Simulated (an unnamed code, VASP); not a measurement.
# NaF: VASP beside the unnamed code

One calculation is typed for both programs; each brings its own data sets. How far apart do they land? The cell is taken from a series of runs on this material, whose earlier steps may have relaxed, scaled, displaced or heated it; both programs get it as it stands.

Program: the unnamed code. Level of theory: plane waves, with VASP 6.6.1 beside it; RPBE. Results are calculated unless marked as measured.

### 1. The structure

Symmetry: Fm-3m, No. 225, cubic system. The conventional cell has a = 4.639 Å, b = 4.639 Å, c = 4.639 Å, α = 90.00°, β = 90.00°, γ = 90.00°. Nearest to Na lie 6 F at 2.32 Å. Nearest to F lie 6 Na at 2.32 Å. Farther neighbours and most contacts between anions are not listed.

Structure file:

```cif
data_structure
_symmetry_space_group_name_H-M 'P 1'
_symmetry_Int_Tables_number 1
_cell_length_a 3.2803
_cell_length_b 3.2803
_cell_length_c 3.2803
_cell_angle_alpha 60.000
_cell_angle_beta 60.000
_cell_angle_gamma 60.000
_cell_volume 24.96
loop_
_atom_site_label
_atom_site_type_symbol
_atom_site_fract_x
_atom_site_fract_y
_atom_site_fract_z
_atom_site_occupancy
Na1 Na 0.00000 0.00000 0.00000 1
F2 F 0.50000 0.50000 0.50000 1
```

### 2. The unnamed code: relaxation of cell and atoms, RPBE

The unnamed code runs on its default PAW (the set named soft_2) files.

The relaxed volume is the usual yardstick between codes: in a stiff, nearly cubic crystal its relative difference is about their pressure difference at one cell divided by the bulk modulus.

Contents of input.yaml:

```yaml
crystal:
  lattice:
    - [0.0, 2.31955, 2.31955]
    - [2.31955, 0.0, 2.31955]
    - [2.31955, 2.31955, 0.0]
  atoms:
    - { symbol: Na, position: [0.0, 0.0, 0.0] }
    - { symbol: F, position: [0.5, 0.5, 0.5] }
kpoints:
  mp_grid: { grid: [10, 10, 10] }
scf:
  occupations: { method: fermi_dirac, width: 0.05 }
hamiltonian:
  xc: rpbe
  pseudopotentials: { kind: paw }
relax:
  f_tol: 0.01
  max_steps: 60
  cell: { stress_tol: 0.02 }
output:
  forces: true
  stress: true
```

The run is started by

```bash
$ dft run input.yaml --threads 4 --pin off --max-ram 8192MiB --backend cpu --events-out ev --progress --plain --runs-dir out
```

Numbers of over 12 decimals in the logs are rounded to 6 here.

The log of the run:

```text
Engine: dft, aarch64-unknown-linux-gnu
Pseudopotentials: kind: paw
Pseudopotential: Na, paw, valence charge 9, recommended cutoff 420 eV (normal), Na.paw
Pseudopotential: F, paw, valence charge 7, recommended cutoff 420 eV (normal), F.paw
Functional definition: RPBE
  parameter kappa = 0.804
  parameter beta = 0.066725
  exchange = rpbe_x(kappa = kappa, mu = beta*pi^2/3)
  correlation = pbe_c(beta = beta)
Crystal: 2 atoms, lattice volume = 24.960 Å³
Basis set: ecut = 420 eV, 531 PW (Γ), exchange–correlation on 48×48×48 points (8 copies of the dense FFT grid, shifted against one another)
Bands: 12, of which v1, the nominal top of the filled ones, is band 8 counted from 1 (7 counted from 0)
Symmetry: 48 space group operations
Space group: Fm-3m (ITA 225), of the structure as read, at distance tolerance 2.9e-5 Å
k-points: 47 of 1000
Non-local potential: Na, projectors of the file, l = 0: 3, l = 1: 2, l = 2: 1
Non-local potential: F, projectors of the file, l = 0: 2, l = 1: 2, l = 2: 1
PAW form: soft (Blöchl's): semilocal exchange-correlation on the pseudo side does not see the compensation charge
PAW frozen core: Na, regenerated for the run's functional, and the local potential with it (the file was generated under x = pbe(κ = 0.804, μ = 0.219515), c = pbe(β = 0.066725))
PAW frozen core: F, regenerated for the run's functional, and the local potential with it (the file was generated under x = pbe(κ = 0.804, μ = 0.219515), c = pbe(β = 0.066725))
PAW one-centre angular grid: Na, 110 points (default); XC on 64 Gauss nodes
PAW one-centre angular grid: F, 110 points (default); XC on 64 Gauss nodes
Initial density: superposition of atomic densities (neutral atoms: chi_scale 0, normalization atom), corrected by the library's trained network
Initial wavefunctions: pseudopotential atomic-orbital guess
Functional: x = rpbe, c = pbe(β = 0.066725)
SCF iter   1: F=—  HF=-2302.127607 eV  |F-HF|=—  |Δ(HF+E_count)|=         —  Δρ=6.97e-3  dr2=1.05e-2  ethr=1.77e-3  ⟨swp⟩=5.3  Hψ=3203  notcnv=0
preconditioner: auto → none  [insulator: Δε(μ)=6.697 eV  Ē_g=26.785 eV  σ=0.050 eV  W_gap=1.00  n_scr=8 (ndim 8)  ℏωp=27.8 eV  f_vac=0.108  D(μ)=0.00/eV (n_scr^D=0)  ε∞_Penn≈2.1]
SCF iter   2: F=—  HF=-2302.125219 eV  |F-HF|=—  |Δ(HF+E_count)|=   2.39e-3  Δρ=4.70e-3  dr2=2.11e-3  ethr=6.57e-5  ⟨swp⟩=2.0  Hψ=1277  notcnv=0
SCF iter   3: F=—  HF=-2302.124628 eV  |F-HF|=—  |Δ(HF+E_count)|=   5.91e-4  Δρ=1.06e-3  dr2=1.45e-4  ethr=1.32e-5  ⟨swp⟩=2.0  Hψ=770  notcnv=0
SCF iter   4: F=—  HF=-2302.124658 eV  |F-HF|=—  |Δ(HF+E_count)|=   2.93e-5  Δρ=2.45e-4  dr2=9.82e-6  ethr=9.09e-7  ⟨swp⟩=1.4  Hψ=613  notcnv=0
SCF iter   5: F=—  HF=-2302.124632 eV  |F-HF|=—  |Δ(HF+E_count)|=   2.54e-5  Δρ=2.91e-5  dr2=1.04e-7  ethr=6.14e-8  ⟨swp⟩=2.2  Hψ=899  notcnv=0
SCF iter   6: F=-2302.124633 eV  HF=-2302.124633 eV  |F-HF|=5.02e-8  |Δ(HF+E_count)|=   3.03e-7  Δρ=1.93e-5  dr2=5.79e-8  ethr=6.25e-10  ⟨swp⟩=4.0  Hψ=1851  notcnv=0
SCF 1 converged in 6 iterations: F = -2302.124633 eV  dr2 = 5.79e-8
  greatest PAW one-centre occupation: 0.999 electrons in one spin orbital (limit 2), on the Na atom at site 0 (counted from 0), in its partial waves of l = 0
relax step   1: F+E_penalty+E_count = -2302.12463262 eV  Δ(F+E_penalty+E_count) = +0.000e0 eV  max|allowed force component| = 1.706e-29 eV/Å  Δτ_max = 0.0000 Å  P = +5.518 GPa  Ω = 24.960 Å³  (6 SCF iters, dr2 threshold 1.00e-7 eV, accepted)
[...]
relax step   7: F+E_penalty+E_count = -2302.17026440 eV  Δ(F+E_penalty+E_count) = +2.698e-4 eV  max|allowed force component| = 5.349e-30 eV/Å  Δτ_max = 0.0000 Å  P = +0.010 GPa  Ω = 27.953 Å³  energy of the carried Pulay correction = -1.326e-3 eV  (5 SCF iters, dr2 threshold 1.05e-7 eV, accepted)
[...]
relax step   8: F+E_penalty+E_count = -2302.17164505 eV  Δ(F+E_penalty+E_count) = -1.381e-3 eV  max|allowed force component| = 6.393e-30 eV/Å  Δτ_max = 0.0000 Å  P = +0.040 GPa  Ω = 27.953 Å³  stress off target by 3.97e-2 GPa  SCF on the basis re-selected at this cell (its energy is not comparable with the rows above)  (9 SCF iters)
[...]
relax step   9: F+E_penalty+E_count = -2302.17158640 eV  Δ(F+E_penalty+E_count) = +5.866e-5 eV  max|allowed force component| = 5.785e-30 eV/Å  Δτ_max = 0.0000 Å  P = +0.001 GPa  Ω = 27.981 Å³  energy of the carried Pulay correction = -6.217e-5 eV  (5 SCF iters, dr2 threshold 3.93e-9 eV, accepted)
[...]
relax step  10: F+E_penalty+E_count = -2302.17164365 eV  Δ(F+E_penalty+E_count) = -5.725e-5 eV  max|allowed force component| = 9.565e-30 eV/Å  Δτ_max = 0.0000 Å  P = +0.002 GPa  Ω = 27.981 Å³  stress off target by 2.00e-3 GPa  SCF on the basis re-selected at this cell (its energy is not comparable with the rows above)  (8 SCF iters)
basis re-selected at this cell: Δ(F+E_penalty+E_count) = -5.725e-5 eV, ΔP = +0.001 GPa vs the last step (what re-selecting the basis moved, of the pressure what is left beyond the Pulay correction that the steps carried, after the strain that the cell walked since its last selection, with what the two solves' SCF thresholds leave and, on support functions, any second-order correction that the steps lacked; it is no m [...]
SCF converged after 8 iterations
Free energy (F): -2302.171644 eV
Harris-Foulkes:  -2302.171644 eV  (|F-HF|=4.55e-13)
Internal energy: -2302.171644 eV  (E = F + TS)
E sigma→0 (E₀):  -2302.171644 eV
Fermi energy:    3.555939 eV
--- Per-component energies (eV) ---
  E_band       = -245.925666
  E_kinetic    = 329.154246
  E_local      = -1765.467871  (includes V_loc(G=0)·N_el)
  E_nonlocal   = 187.087528
  E_hartree    = 631.076835
  E_xc         = -121.087232
  E_vxc        = -154.427786  (∫ρ·V_xc dr)
  E_paw        = -467.289950  (= ΣΔE_a)
  E_vpaw       = -104.427804  (= ΣTr[D̂ρ^β])
  E_aug_tail   = 0.002348  (compensation charges beyond the density's cutoff)
  E_ewald      = -1095.599720
  E_core_change = -0.047828  (= ΣΔE_core)
  E_smearing   = -0.000000  (= −TS)
  E_closure    = 0.000000  (closes the sum)
  Σ components = -2302.171644   (vs F -2302.171644, Δ=0.00e0)
--- Forces (eV/Å), atoms counted from 1 ---
  atom   1  Na    -0.00000000     0.00000000     0.00000000
  atom   2  F      0.00000000    -0.00000000     0.00000000
  max |Σ_I F_I| component: 1.87e-29 eV/Å
--- Stress (GPa, compression-positive) ---
        0.001998      -0.000000      -0.000000
       -0.000000       0.001998      -0.000000
       -0.000000      -0.000000       0.001998
  P = ⅓ Tr σ = 0.0020 GPa (0.020 kbar)
--- Relaxed structure (7 steps of the walk, 7 accepted, 3 SCFs on fresh bases) ---
  F+E_penalty+E_count = -2302.17164365 eV   max|allowed force component| = 9.565e-30 eV/Å   (the final SCF, on the basis selected at the relaxed cell)
  cell:  # Å, volume = 27.9810 Å³
    - [0, 2.409597, 2.409597]
    - [2.409597, 0, 2.409597]
    - [2.409597, 2.409597, 0]
  atoms:
    - { symbol: Na, position: [0, 0, 0] }
    - { symbol: F, position: [0.5, 0.5, 0.5] }
```

Wall time 3 s (4 threads of Arm Neoverse V1, shared host); peak memory 0.27 GiB.

### 3. VASP: relaxation of cell and atoms, RPBE

The same cell, functional, mesh and smearing now go to VASP, with its own data sets.

Lines of VASP's logs that name or quote its potential files are left out.

Contents of INCAR:

```
PREC = Accurate ; ENCUT = 600
EDIFF = 1E-6 ; ISMEAR = -1
SIGMA = 0.05 ; LREAL = False
LASPH = True ; NELM = 60
ALGO = Normal ; ISIF = 3
LWAVE = False ; LCHARG = False
GGA = RP ; IBRION = 2
NSW = 80 ; EDIFFG = -0.01
```

Contents of POSCAR:

```
NaF
1.0
    0.0000000000      2.3195500000      2.3195500000
    2.3195500000      0.0000000000      2.3195500000
    2.3195500000      2.3195500000      0.0000000000
Na F
1 1
Direct
    0.0000000000      0.0000000000      0.0000000000
    0.5000000000      0.5000000000      0.5000000000
```

Contents of KPOINTS:

```
Automatic mesh
0
Gamma
  10 10 10
```

Potentials, in the order of the species: Na_pv and F (PBE family, release 64).

The run is started by

```bash
$ mpirun -np 1 vasp_std > vasp.out
```

The log of the run:

```text
[banner, memory and clock lines left out]
POSCAR found type information on POSCAR NaF
 POSCAR found :  2 types and       2 ions
|                                                                             |
|                                                                             |
|     You enforced a specific xc type in the INCAR file but a different       |
|     [... a line on the potential file left out ...]
|     I HOPE YOU KNOW WHAT YOU ARE DOING!                                     |
|                                                                             |

 LDA part: xc-table for (Slater+PW92), standard interpolation
 POSCAR, INCAR and KPOINTS ok, starting setup
 FFT: planning ... GRIDC
 FFT: planning ... GRID_SOFT
 FFT: planning ... GRID
 WAVECAR not read
 entering main loop
N       E                     dE             d eps       ncg     rms          rms(c)
DAV:   1     0.124042426187E+03    0.12404E+03   -0.89099E+03  1049   0.171E+03
DAV:   2    -0.205618003815E+01   -0.12610E+03   -0.11588E+03  1109   0.398E+02
DAV:   3    -0.898132796232E+01   -0.69251E+01   -0.68997E+01  1190   0.935E+01
DAV:   4    -0.905568048249E+01   -0.74353E-01   -0.74340E-01  1121   0.104E+01
DAV:   5    -0.905649075214E+01   -0.81027E-03   -0.81025E-03  1208   0.111E+00    0.560E+00
DAV:   6    -0.812867590375E+01    0.92781E+00   -0.39221E+00  1260   0.185E+01    0.187E+00
DAV:   7    -0.812968652262E+01   -0.10106E-02   -0.31733E-02  1040   0.279E+00    0.110E+00
DAV:   8    -0.814436595428E+01   -0.14679E-01   -0.45685E-02  1043   0.458E+00    0.130E-01
DAV:   9    -0.814625608880E+01   -0.18901E-02   -0.70149E-03  1130   0.106E+00    0.873E-02
DAV:  10    -0.814620600734E+01    0.50081E-04   -0.92438E-04  1109   0.508E-01    0.124E-02
DAV:  11    -0.814620362192E+01    0.23854E-05   -0.29801E-05  1109   0.632E-02    0.537E-03
DAV:  12    -0.814620669077E+01   -0.30689E-05   -0.13039E-05  1049   0.394E-02    0.329E-03
DAV:  13    -0.814620653558E+01    0.15519E-06   -0.74999E-07  1118   0.112E-02
   1 F= -.81462065E+01 E0= -.81462065E+01  d E =-.814621E+01
[...]
2 F= -.81807217E+01 E0= -.81807217E+01  d E =-.345152E-01
[...]
3 F= -.81890176E+01 E0= -.81890176E+01  d E =-.428111E-01
       N       E                     dE             d eps       ncg     rms          rms(c)
DAV:   1    -0.821049644031E+01   -0.21479E-01   -0.40979E-01  1220   0.109E+01    0.114E+00
DAV:   2    -0.819156210400E+01    0.18934E-01   -0.81123E-02  1254   0.303E+00    0.301E-01
DAV:   3    -0.819033241047E+01    0.12297E-02   -0.23147E-03  1162   0.117E+00    0.160E-01
DAV:   4    -0.818979488205E+01    0.53753E-03   -0.45697E-04  1169   0.739E-01    0.203E-02
DAV:   5    -0.818977148759E+01    0.23394E-04   -0.53947E-05  1330   0.131E-01    0.565E-03
DAV:   6    -0.818976705825E+01    0.44293E-05   -0.73482E-06  1136   0.553E-02    0.254E-03
DAV:   7    -0.818976727492E+01   -0.21667E-06   -0.37647E-07   523   0.904E-03
   4 F= -.81897673E+01 E0= -.81897673E+01  d E =-.435607E-01
[... lines that VASP prints between these steps are left out, but for these:]
 ZBRENT: extrapolating
 reached required accuracy - stopping structural energy minimisation
```

Parts of OUTCAR (step 3):

```text
 ion  position               nearest neighbor table
   1  0.000  0.000  0.000-   2 2.32   2 2.32   2 2.32   2 2.32   2 2.32   2 2.32
   2  0.500  0.500  0.500-   1 2.32   1 2.32   1 2.32   1 2.32   1 2.32   1 2.32

----------------------------------------------------------------------------------------

  volume of cell :      24.9598

  direct lattice vectors                    reciprocal lattice vectors
     0.000000000  2.319550000  2.319550000    -0.215559052  0.215559052  0.215559052
     2.319550000  0.000000000  2.319550000     0.215559052 -0.215559052  0.215559052
     2.319550000  2.319550000  0.000000000     0.215559052  0.215559052 -0.215559052

 Following reciprocal coordinates:
            Coordinates               Weight
  0.000000  0.000000  0.000000      1.000000
  0.100000  0.000000  0.000000      8.000000
  0.200000  0.000000  0.000000      8.000000
  0.300000  0.000000  0.000000      8.000000
  0.400000  0.000000  0.000000      8.000000
  0.500000  0.000000  0.000000      4.000000
  0.100000  0.100000  0.000000      6.000000
  0.200000  0.100000  0.000000     24.000000
  0.300000  0.100000  0.000000     24.000000
  0.400000  0.100000  0.000000     24.000000
  0.500000  0.100000  0.000000     24.000000
 -0.400000  0.100000  0.000000     24.000000
 -0.300000  0.100000  0.000000     24.000000
 -0.200000  0.100000  0.000000     24.000000
 -0.100000  0.100000  0.000000     12.000000
  0.200000  0.200000  0.000000      6.000000
  0.300000  0.200000  0.000000     24.000000
  0.400000  0.200000  0.000000     24.000000
  0.500000  0.200000  0.000000     24.000000
 -0.400000  0.200000  0.000000     24.000000
 -0.300000  0.200000  0.000000     24.000000
 -0.200000  0.200000  0.000000     12.000000
  0.300000  0.300000  0.000000      6.000000
  0.400000  0.300000  0.000000     24.000000
 [... further k-points ...]
   k-points           NKPTS =     47   k-points in BZ     NKDIM =     47   number of bands    NBANDS=     11
[...]
band No.  band energies     occupation
      1     -21.9043      2.00000
      2     -21.6904      2.00000
      3     -21.6887      2.00000
      4     -21.1632      2.00000
      5      -2.7617      2.00000
      6      -2.3831      2.00000
      7      -2.3801      2.00000
      8       4.8424      0.00000
      9      13.5811      0.00000
     10      16.2807      0.00000
     11      16.3861      0.00000

 k-point     9 :       0.3000    0.1000    0.0000
  band No.  band energies     occupation
      1     -22.0152      2.00000
      2     -21.6936      2.00000
      3     -21.6910      2.00000
      4     -21.0257      2.00000
      5      -3.1156      2.00000
      6      -2.4482      2.00000
      7      -2.4429      2.00000
      8       5.8841      0.00000
      9      12.1578      0.00000
     10      16.4628      0.00000
     11      16.4701      0.00000

 k-point    10 :       0.4000    0.1000    0.0000
  band No.  band energies     occupation
      1     -22.0970      2.00000
      2     -21.6953      2.00000
      3     -21.6947      2.00000
      4     -20.9184      2.00000
      5      -3.4063      2.00000
      6      -2.5189      2.00000
      7      -2.4923      2.00000
      8       7.1017      0.00000
      9      10.8435      0.00000
     10      16.1655      0.00000
     11      16.6370      0.00000

 k-point    11 :       0.5000    0.1000    0.0000
  band No.  band energies     occupation
      1     -22.1369      2.00000
      2     -21.6983      2.00000
      3     -21.6948      2.00000
      4     -20.8639      2.00000
      5      -3.5527      2.00000
      6      -2.5653      2.00000
      7      -2.5133      2.00000
      8       8.2160      0.00000
      9       9.7403      0.00000
     10      15.8766      0.00000
     11      16.7917      0.00000

 [... further k-points ...]

------------------------ aborting loop because EDIFF is reached ----------------------------------------

  FORCE on cell =-STRESS in cart. coord.  units (eV):
  Direction    XX          YY          ZZ          XY          YZ          ZX
  --------------------------------------------------------------------------------------
  augment    59.91306    59.91306    59.91306     0.00000     0.00000     0.00000
  -------------------------------------------------------------------------------------
  Total        0.0118422      0.0118422      0.0118422      0.0000000      0.0000000      0.0000000
  in kB        0.6822921      0.6822921      0.6822921      0.0000000      0.0000000      0.0000000
  external PRESSURE =       0.6822921 kB  Pullay stress =       0.0000000 kB

 VOLUME and BASIS-vectors are now :
 -----------------------------------------------------------------------------
  energy-cutoff  :      600.00
  volume of cell :       27.81
      direct lattice vectors                 reciprocal lattice vectors
    -0.000000000  2.404625945  2.404625945    -0.207932548  0.207932548  0.207932548
     2.404625945  0.000000000  2.404625945     0.207932548 -0.207932548  0.207932548
     2.404625945  2.404625945 -0.000000000     0.207932548  0.207932548 -0.207932548

 POSITION                                       TOTAL-FORCE (eV/Angst)
 -----------------------------------------------------------------------------------
     -0.00000      2.40463      2.40463         0.000000      0.000000     -0.000000
      2.40463      2.40463      2.40463        -0.000000     -0.000000      0.000000
 -----------------------------------------------------------------------------------
    total drift:                               -0.000000     -0.000000      0.000000

  FREE ENERGIE OF THE ION-ELECTRON SYSTEM (eV)
  ---------------------------------------------------
  free  energy   TOTEN  =        -8.1897672749 eV

  energy  without entropy=       -8.1897672749  energy(sigma->0) =       -8.18976727

 reached required accuracy - stopping structural energy minimisation

[... 13 further parts left out ...]
```

### 4. Side by side

Known differences besides the potentials themselves: the data sets hold 16 valence electrons in the unnamed code (on its default PAW (the set named soft_2) files) and 14 in VASP; the cutoff is 420 eV in the unnamed code and 600 eV in VASP; the unnamed code makes its cores anew for this functional, VASP keeps those of its PBE data sets; the unnamed code adds a Pulay correction to the stress that steers its cell, VASP none. Total energies have different zeros and are not compared.

Compared:

| quantity | unnamed code | VASP | difference |
| --- | --- | --- | --- |
| volume (Å³) | 27.98 | 27.81 | +0.62 % |
| edge a after relaxation, in the typed setting (Å) | 3.408 | 3.401 | +0.21 % |

### 5. Outcome

| Item | Value |
| --- | --- |
| difference in volume (relaxation of cell and atoms, RPBE) | 0.62 % |

**Reading.** The difference in volume is 0.62 % (relaxation of cell and atoms, RPBE), within the 1.2 % picked in this series as the mark of a large difference, as far as the stopping tolerances let one tell. The data sets hold unlike numbers of valence electrons (16 in the unnamed code and 14 in VASP), so part of the differences may come from the potentials. Such differences can come from data sets, numerical settings and the points named under the comparisons, not from the functional's error against experiment.

[Lines on the potential files, build, host, timing and source positions are cut from VASP's logs without a mark.]

[Logs are printed without paths, hosts, clocks, repeated set-up lines and the standing remarks that a program may print on its own settings, such as how far it seeks lower states.]

[Hosts, paths, dates, database ids (printed as entryN), source tags and the programs' standing remarks are cut or masked in the printed files.]

[VASP runs that did not converge can be left out without a line of their own.]
